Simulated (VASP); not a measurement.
# HRh4N in VASP: single point with PBEsol

Aim: the single point of HRh4N with PBEsol.

Everything below comes from runs of VASP 6.6.1. Logs are shortened: lines on timing, memory, paths and dates and some standing lists are left out, and cuts for length are marked.

### 1 The cell of the first run

The cell holds a slab with vacuum, 6 atoms: a = 2.673 Å, b = 2.673 Å, c = 26.547 Å, α = 90.00°, β = 90.00°, γ = 120.00°.

### 2 Single point, PBEsol

File INCAR:

```
ALGO = Normal
DIPOL = 0.5 0.5 0.511
EDIFF = 1E-6
ENCUT = 520
GGA = PS
IDIPOL = 3
ISIF = 2
ISMEAR = 0
LASPH = T
LCHARG = F
LDIPOL = T
LREAL = F
LWAVE = F
NBANDS = 42
NELM = 80
PREC = Accurate
SIGMA = 0.1
```

File KPOINTS:

```
k-points
0
Gamma
  12 12 1
```

File POSCAR:

```
HRh4N
1.0
    2.6728587958      0.0000000000      0.0000000000
   -1.3364293979      2.3147636179      0.0000000000
    0.0000000000      0.0000000000     26.5471402043
Rh N H
4 1 1
Direct
    0.6666666667      0.3333333333      0.3201851474
    0.3333333333      0.6666666667      0.4023928749
    0.0044347328     -0.0010453276      0.4842327548
    0.6465126396      0.3251524153      0.5682082627
    0.6361059340      0.3180380807      0.6362767215
    0.2613097006     -0.0478319176      0.6530129859
```

Potentials or basis: VASP PAW PBE potentials, release 64 (Rh_pv, N, H).

Command:

```bash
$ cat potpaw_PBE.64/Rh_pv/POTCAR potpaw_PBE.64/N/POTCAR potpaw_PBE.64/H/POTCAR > POTCAR
$ mpirun -np 1 vasp_std > vasp.out
```

OUTCAR:

```text
EDIFF = 1E-6
   ENCUT = 520
   GGA = PS
   ISIF = 2
   ISMEAR = 0
   LASPH = T
   LREAL = F
   NELM = 80
   PREC = Accurate

 ion  position               nearest neighbor table
   1  0.667  0.333  0.320-   2 2.67   2 2.67   2 2.67
   2  0.333  0.667  0.402-   3 2.66   3 2.67   3 2.67   1 2.67   1 2.67   1 2.67
   3  0.004  0.999  0.484-   2 2.66   2 2.67   2 2.67   4 2.68   4 2.72   4 2.73
   4  0.647  0.325  0.568-   5 1.81   3 2.68   3 2.72   3 2.73
   5  0.636  0.318  0.636-   6 1.09   4 1.81
   6  0.261  0.952  0.653-   5 1.09

  LATTYP: Found a hexagonal cell.
 ALAT       =     2.6728587958
 C/A-ratio  =     9.9321147253

  Lattice vectors:

 A1 = (   2.6728587958,   0.0000000000,   0.0000000000)
 A2 = (  -1.3364293979,   2.3147636179,   0.0000000000)
 A3 = (   0.0000000000,   0.0000000000,  26.5471402043)

Analysis of symmetry for initial positions (statically):
=====================================================================
 Subroutine PRICEL returns:
 Original cell was already a primitive cell.

 Routine SETGRP: Setting up the symmetry group for a
 hexagonal supercell.

 Subroutine GETGRP returns: Found  1 space group operations
 (whereof  1 operations were pure point group operations)
 out of a pool of 24 trial point group operations.

The static configuration has the point symmetry C_1 .

Analysis of symmetry for dynamics (positions and initial velocities):
=====================================================================
 Subroutine PRICEL returns:
 Original cell was already a primitive cell.

 Routine SETGRP: Setting up the symmetry group for a
 hexagonal supercell.

 Subroutine GETGRP returns: Found  1 space group operations
 (whereof  1 operations were pure point group operations)
 out of a pool of 24 trial point group operations.

The dynamic configuration has the point symmetry C_1 .

 Subroutine INISYM returns: Found  1 space group operations
 (whereof  1 operations are pure point group operations),
 and found     1 'primitive' translations

----------------------------------------------------------------------------------------

                                     Primitive cell

[... 103 lines left out ...]
   NFREE  =      0    steps in history (QN), initial steepest desc. (CG)
   ISIF   =      2    stress and relaxation
   ISYM   =      2    0-nonsym 1-usesym 2-fastsym
   POTIM  = 0.5000    time-step for ionic-motion
   TEBEG  =    0.0;   TEEND  =   0.0 temperature during run
   PSTRESS=    0.0 pullay stress
   NELECT =      66.0000    total number of electrons
   NUPDOWN=      -1.0000    fix difference up-down
   EMIN   =  10.00;   EMAX   =-10.00  energy-range for DOS
   EFERMI =   0.00;   METHOD = LEGACY
   ISMEAR =     0;   SIGMA  =   0.10  broadening in eV -4-tet -1-fermi 0-gaus
   EFERMI_NEDOS =   21; number of points for ismear=-14 and -15
   IALGO  =     38    algorithm
   IMIX   =      4    mixing-type and parameters
     AMIX     =   0.40;   BMIX     =  1.00
     AMIX_MAG =   1.60;   BMIX_MAG =  1.00
  volume/ion in A,a.u.               =      27.37       184.73
  Fermi-wavevector in a.u.,A,eV,Ry     =   1.208062  2.282907 19.856541  1.459415
  Thomas-Fermi vector in A             =   2.343681
   LORBIT       =      0    0 simple, 1 ext, 2 COOP (PROOUT), +10 PAW based schemes
   GGA     = PS    functional components
   LHFCALC =     F    Hartree Fock is set to
   AEXX    =    0.0000 exact exchange contribution
   IVDW    =     0    specifies the selected vdW correction
   LEPSILON=     F    determine dielectric tensor
   LRPA    =     F    only Hartree local field effects (RPA)
 non-spin polarized calculation
 Gauss-broadening in eV      SIGMA  =   0.10
  energy-cutoff  :      520.00
  volume of cell :      164.25
 maximum number of plane-waves:      4485
   NGX =  9   NGY =  9   NGZ = 99

 dipolmoment           0.000000      0.000000     -0.000282 electrons x Angstroem

 number of electron      65.9999997 magnetization

 dipolmoment           0.000000      0.000000      0.000554 electrons x Angstroem

 Free energy of the ion-electron system (eV)
  ---------------------------------------------------
  ext. energy  EPLUGINS =         0.00000000
  ---------------------------------------------------
  free energy    TOTEN  =       -41.81640931 eV

  energy without entropy =      -41.78707238  energy(sigma->0) =      -41.80174084

 E-fermi :   1.0457     XC(G=0):  -6.0990

 val. band max:        1.0452638078   @ k =   0.1667   0.0000   0.0000
 cond. band min:       1.0493600104   @ k =   0.0833   0.0000   0.0000
 fundamental gap:      0.0040962025
 Fermi energy:         1.0456806498

 k-point     1 :       0.0000    0.0000    0.0000
  band No.  band energies     occupation
      1     -46.4830      2.00000
      2     -45.9185      2.00000
      3     -45.6082      2.00000
      4     -45.5077      2.00000
      5     -45.4928      2.00000
      6     -45.4306      2.00000
[... 1069 lines left out ...]
     41       7.0652      0.00000
     42       7.5912      0.00000

 [... further k-points ...]

------------------------ aborting loop because EDIFF is reached ----------------------------------------

 vacuum level on the upper side and lower side of the slab       (xc-potential included)        -0.075        -0.018

  FORCE on cell =-STRESS in cart. coord.  units (eV):
  Direction    XX          YY          ZZ          XY          YZ          ZX
  --------------------------------------------------------------------------------------
  -------------------------------------------------------------------------------------
  Total       -1.1619072     -1.3186213     -0.8499542     -0.0505170      0.0022972     -0.0076292
  in kB      -11.3339582    -12.8626446     -8.2909768     -0.4927740      0.0224086     -0.0744202
  external PRESSURE =     -10.8291932 kB  Pullay stress =       0.0000000 kB

 VOLUME and BASIS-vectors are now :
 -----------------------------------------------------------------------------
  energy-cutoff  :      520.00
  volume of cell :      164.25
      direct lattice vectors                 reciprocal lattice vectors
     2.672858796  0.000000000  0.000000000     0.374131249  0.216004777  0.000000000
    -1.336429398  2.314763618  0.000000000     0.000000000  0.432009555  0.000000000
     0.000000000  0.000000000 26.547140204     0.000000000  0.000000000  0.037668841

 POSITION                                       TOTAL-FORCE (eV/Angst)
 -----------------------------------------------------------------------------------
      1.33643      0.77159      8.50000         0.000889     -0.020437      0.410167
     -0.00000      1.54318     10.68238        -0.002266      0.019794     -0.410811
     -1.32318      2.31234     12.85499         0.003357      0.011722     -0.001355
      1.29349      0.75265     15.08430        -0.005239     -0.008822     -0.048644
      1.27519      0.73618     16.89133         0.024178      0.029094      0.027818
     -0.57406      2.20404     17.33563        -0.020919     -0.031351      0.022825
 -----------------------------------------------------------------------------------
    total drift:                               -0.000002      0.000048      0.000156

  FREE ENERGIE OF THE ION-ELECTRON SYSTEM (eV)
  ---------------------------------------------------
  free  energy   TOTEN  =       -41.8164093107 eV

  energy  without entropy=      -41.7870723751  energy(sigma->0) =      -41.80174084

 vacuum level on the upper side and lower side of the slab         6.250         6.242
```

stdout:

```text
POSCAR found type information on POSCAR RhN H
 POSCAR found :  3 types and       6 ions
 scaLAPACK will be used
 -----------------------------------------------------------------------------
|                                                                             |
|                                                                             |
|     You enforced a specific xc type in the INCAR file but a different       |
|     I HOPE YOU KNOW WHAT YOU ARE DOING!                                     |
|                                                                             |
 -----------------------------------------------------------------------------

 LDA part: xc-table for (Slater+PW92), standard interpolation
 POSCAR, INCAR and KPOINTS ok, starting setup
 FFT: planning ... GRIDC
 FFT: planning ... GRID_SOFT
 FFT: planning ... GRID
 WAVECAR not read
 entering main loop
```

Wall time 19 min (1 thread of Intel Xeon Platinum 8259CL at 2.50GHz (Skylake/Cascade Lake), shared host); peak memory 0.54 GiB.

What came out:

| Item | Value |
| --- | --- |
| Free energy | -41.8164 eV |
| Largest force | 0.411 eV/Å |
| Band gap on the k mesh | zero (band 33 reaches 1.88 eV, above the bottom of band 34 at 0.11 eV) |

Forces on the atoms (eV/Å):
```
Rh   0.001 -0.020  0.410
Rh  -0.002  0.020 -0.411
Rh   0.003  0.012 -0.001
Rh  -0.005 -0.009 -0.049
N    0.024  0.029  0.028
H   -0.021 -0.031  0.023
```

Caveat: the PAW data sets were made with another functional, which shifts forces and pressure a little.
